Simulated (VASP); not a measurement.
# Shielding tensors and field gradients of ZnF2

What are the shielding tensors of ZnF2? The cell is of the rutile type, one of the forms listed for this formula. The start is a cell from a database of measured crystal structures.

Method: PBE; plane waves and PAW (Zn, F), in the first sound run; inputs show where later runs differ, in VASP 6.6.1.

**1. The starting structure**

It takes space group P4_2/mnm (No. 136, tetragonal). Conventional cell: a = 4.705 Å, b = 4.705 Å, c = 3.134 Å, α = 90.00°, β = 90.00°, γ = 90.00°. Nearest to Zn lie 6 F at 2.01 to 2.05 Å. F has 3 Zn at 2.01 to 2.05 Å nearest. Farther neighbours and most contacts between anions are not listed.

Coordinates:

```
Zn F
1.0
     4.70480    0.00000    0.00000
     0.00000    4.70480    0.00000
     0.00000    0.00000    3.13380
Zn F
2 4
Direct
  0.50000 0.50000 0.50000
  0.00000 0.00000 0.00000
  0.80240 0.19760 0.50000
  0.69760 0.69760 0.00000
  0.19760 0.80240 0.50000
  0.30240 0.30240 0.00000
```

**2. Ground state**

Linear response needs an insulator, so the gap is checked first.

The input, INCAR:

```
SYSTEM = ZnF2
PREC = Accurate
ENCUT = 520
EDIFF = 1E-07
NELM = 100
ISMEAR = 0
SIGMA = 0.01
LREAL = .FALSE.
ALGO = Normal
GGA = PE
NBANDS = 32
LORBIT = 11
LWAVE = .FALSE.
LCHARG = .FALSE.
KPAR = 2
```

The input, POSCAR:

```
ZnF2
1.0
    4.7048000000      0.0000000000      0.0000000000
    0.0000000000      4.7048000000      0.0000000000
    0.0000000000      0.0000000000      3.1338000000
Zn F
2 4
Direct
    0.5000000000      0.5000000000      0.5000000000
    0.0000000000      0.0000000000      0.0000000000
    0.8024000000      0.1976000000      0.5000000000
    0.6976000000      0.6976000000      0.0000000000
    0.1976000000      0.8024000000      0.5000000000
    0.3024000000      0.3024000000      0.0000000000
```

The input, KPOINTS:

```
Automatic mesh
0
Gamma
4 4 6
0 0 0
```

The projector-augmented-wave data sets are Zn and F (PBE family, release 64).

Command:

```
$ mpirun -np 2 vasp_std
```

Log:

```text
[banner, memory and clock lines left out]
running    2 mpi-ranks, on    1 nodes
 distrk:  each k-point on    1 cores,    2 groups
 distr:  one band on    1 cores,    1 groups

 POSCAR found type information on POSCAR ZnF
 POSCAR found :  2 types and       6 ions
 LDA part: xc-table for (Slater+PW92), standard interpolation
 POSCAR, INCAR and KPOINTS ok, starting setup
 FFT: planning ... GRIDC
 FFT: planning ... GRID_SOFT
 FFT: planning ... GRID
 WAVECAR not read
 entering main loop
       N       E                     dE             d eps       ncg     rms          rms(c)
DAV:   1     0.608560049547E+03    0.60856E+03   -0.27619E+04  1536   0.226E+03
DAV:   2     0.403539066476E+02   -0.56821E+03   -0.54013E+03  1704   0.536E+02
DAV:   3    -0.245675959224E+02   -0.64922E+02   -0.64533E+02  1752   0.190E+02
DAV:   4    -0.259093810842E+02   -0.13418E+01   -0.13406E+01  1808   0.296E+01
DAV:   5    -0.259208716101E+02   -0.11491E-01   -0.11489E-01  1720   0.266E+00    0.142E+01
DAV:   6    -0.230657038535E+02    0.28552E+01   -0.77454E+00  2320   0.454E+01    0.849E+00
DAV:   7    -0.231870436760E+02   -0.12134E+00   -0.22553E+00  1568   0.105E+01    0.530E+00
DAV:   8    -0.232181248964E+02   -0.31081E-01   -0.69455E-01  2464   0.188E+01    0.195E+00
DAV:   9    -0.231520121405E+02    0.66113E-01   -0.18919E-01  2488   0.138E+01    0.354E-01
DAV:  10    -0.231549353353E+02   -0.29232E-02   -0.68214E-02  2328   0.397E+00    0.243E-01
DAV:  11    -0.231548118304E+02    0.12350E-03   -0.83623E-03  2032   0.141E+00    0.111E-01
DAV:  12    -0.231549284835E+02   -0.11665E-03   -0.20688E-03  1648   0.334E-01    0.492E-02
DAV:  13    -0.231548755116E+02    0.52972E-04   -0.12643E-04  2000   0.282E-01    0.163E-02
DAV:  14    -0.231548724301E+02    0.30815E-05   -0.52467E-05  1848   0.251E-01    0.115E-02
DAV:  15    -0.231548718186E+02    0.61157E-06   -0.22700E-05  2264   0.992E-02    0.394E-03
DAV:  16    -0.231548719428E+02   -0.12427E-06   -0.14934E-06  2176   0.149E-02    0.247E-03
DAV:  17    -0.231548719312E+02    0.11640E-07   -0.47049E-07  1672   0.551E-03
   1 F= -.23154872E+02 E0= -.23154872E+02  d E =-.701295E-69
```

The job ended after 31 s (2 MPI ranks of Intel Xeon Platinum 8259CL at 2.50GHz (Skylake/Cascade Lake), shared host; peak memory 0.37 GiB; 54 s of CPU time).

Lines that name or quote the potential files are left out of all logs, and their timing lines are given in words.

From OUTCAR (step 2):

```text
ion  position               nearest neighbor table
   1  0.500  0.500  0.500-   3 2.01   5 2.01   4 2.05   6 2.05   4 2.05   6 2.05
   2  0.000  0.000  0.000-   4 2.01   6 2.01   5 2.05   3 2.05   3 2.05   5 2.05
   3  0.802  0.198  0.500-   1 2.01   2 2.05   2 2.05
   4  0.698  0.698  0.000-   2 2.01   1 2.05   1 2.05
   5  0.198  0.802  0.500-   1 2.01   2 2.05   2 2.05
   6  0.302  0.302  0.000-   2 2.01   1 2.05   1 2.05

  LATTYP: Found a simple tetragonal cell.
 ALAT       =     4.7048000000
 C/A-ratio  =     0.6660856997

 Subroutine GETGRP returns: Found 16 space group operations
 (whereof  8 operations were pure point group operations)

The static configuration has the point symmetry D_2h.
 The point group associated with its full space group is D_4h.

 Found     24 irreducible k-points:

   k-points           NKPTS =     24   k-points in BZ     NKDIM =     24   number of bands    NBANDS=     32

   dimension x,y,z NGX =    36 NGY =   36 NGZ =   24
   dimension x,y,z NGXF=    72 NGYF=   72 NGZF=   48

   ENCUT  =  520.0 eV  38.22 Ry    6.18 a.u.   8.75  8.75  5.83*2*pi/ulx,y,z

   NELECT =      52.0000    total number of electrons

 k-points in reciprocal lattice and weights: Automatic mesh
   0.00000000  0.00000000  0.00000000       0.010
   0.25000000  0.00000000  0.00000000       0.042
   0.50000000  0.00000000  0.00000000       0.021
   0.25000000  0.25000000  0.00000000       0.042
   0.50000000  0.25000000  0.00000000       0.042
   0.50000000  0.50000000  0.00000000       0.010
   0.00000000  0.00000000  0.16666667       0.021
   0.25000000  0.00000000  0.16666667       0.083
   0.50000000  0.00000000  0.16666667       0.042
[...]
0.50000000  0.25000000  0.50000000       0.042
   0.50000000  0.50000000  0.50000000       0.010

 average (electrostatic) potential at core
       1 -36.7982       2 -36.7982       3 -78.6469       4 -78.6469       5 -78.6469
       6 -78.6469

 E-fermi :  -0.9802

 k-point     1 :       0.0000    0.0000    0.0000
  band No.  band energies     occupation
    ...
     22      -2.6650      2.00000
     23      -2.3058      2.00000
     24      -1.4820      2.00000
     25      -1.4820      2.00000
     26      -1.1025      2.00000
     27       2.3720      0.00000
     28       8.2427      0.00000
     29       8.5353      0.00000
     30       8.5353      0.00000
     31      12.3953      0.00000
    ...

 k-point     2 :       0.2500    0.0000    0.0000
  band No.  band energies     occupation
    ...
     22      -2.4425      2.00000
     23      -2.3762      2.00000
     24      -1.5373      2.00000
     25      -1.5167      2.00000
     26      -1.2563      2.00000
     27       3.2144      0.00000
     28       6.8503      0.00000
     29       8.8719      0.00000
     30       9.3428      0.00000
     31      11.9003      0.00000
    ...

 k-point     3 :       0.5000    0.0000    0.0000
  band No.  band energies     occupation
    ...
     22      -2.7312      2.00000
     23      -1.7585      2.00000
     24      -1.7585      2.00000
     25      -1.5711      2.00000
     26      -1.5711      2.00000
     27       4.9893      0.00000
     28       4.9893      0.00000
     29       9.4640      0.00000
     30       9.4640      0.00000
     31      11.8902      0.00000
    ...

  Total        2.7276698      2.7276698      3.0665516     -0.0000000      0.0000000      0.0000000
  in kB       63.0011912     63.0011912     70.8283696     -0.0000000      0.0000000      0.0000000
  external PRESSURE =      65.6102506 kB  Pullay stress =       0.0000000 kB

  energy-cutoff  :      520.00
  volume of cell :       69.37
      direct lattice vectors                 reciprocal lattice vectors
     4.704800000  0.000000000  0.000000000     0.212548886  0.000000000  0.000000000
     0.000000000  4.704800000  0.000000000     0.000000000  0.212548886  0.000000000
     0.000000000  0.000000000  3.133800000     0.000000000  0.000000000  0.319101410

 POSITION                                       TOTAL-FORCE (eV/Angst)
 -----------------------------------------------------------------------------------
      2.35240      2.35240      1.56690         0.000000      0.000000      0.000000
      0.00000      0.00000      0.00000         0.000000      0.000000      0.000000
      3.77513      0.92967      1.56690         0.009850     -0.009850      0.000000
      3.28207      3.28207      0.00000        -0.009850     -0.009850      0.000000
      0.92967      3.77513      1.56690        -0.009850      0.009850      0.000000
      1.42273      1.42273      0.00000         0.009850      0.009850      0.000000
 -----------------------------------------------------------------------------------
    total drift:                               -0.000000      0.000000      0.000000

  FREE ENERGIE OF THE ION-ELECTRON SYSTEM (eV)
  ---------------------------------------------------
  free  energy   TOTEN  =       -23.1548719312 eV

  energy  without entropy=      -23.1548719312  energy(sigma->0) =      -23.15487193

 total charge
# of ion       s       p       d       tot
------------------------------------------
    1        0.334   0.357   9.949  10.640
    2        0.334   0.357   9.949  10.640
    3        1.736   4.367   0.000   6.102
    4        1.736   4.367   0.000   6.102
    5        1.736   4.367   0.000   6.102
    6        1.736   4.367   0.000   6.102
--------------------------------------------------
tot          7.612  18.181  19.897  45.690

[... 3 further parts left out ...]
```

The gap is read on the k-mesh alone, so it is an upper bound where the band edges lie off the mesh.

A gap read on the k-mesh alone can miss the band edges.

Numbers from this step:

| Quantity | Value |
| --- | --- |
| free energy (TOTEN) | -23.15 eV |
| Fermi energy | -0.9802 eV |
| pressure | 6.561 GPa |
| gap on the k-mesh | 3.474 eV |
| least direct gap on the k-mesh | 3.474 eV |

The cell has a gap of 3.47 eV on this mesh and a pressure of +6.6 GPa, which holds the misfit of the given cell and coordinates with this functional, and any error of cutoff, mesh and data sets.

(Continued in part 2 of 5.)

[Lines on the potential files, build, host, timing and source positions are cut from VASP's logs without a mark.]

[Logs are printed without paths, hosts, clocks, repeated set-up lines and the standing remarks that a program may print on its own settings, such as how far it seeks lower states.]

[Hosts, paths, dates, database ids (printed as entryN), source tags and the programs' standing remarks are cut or masked in the printed files.]
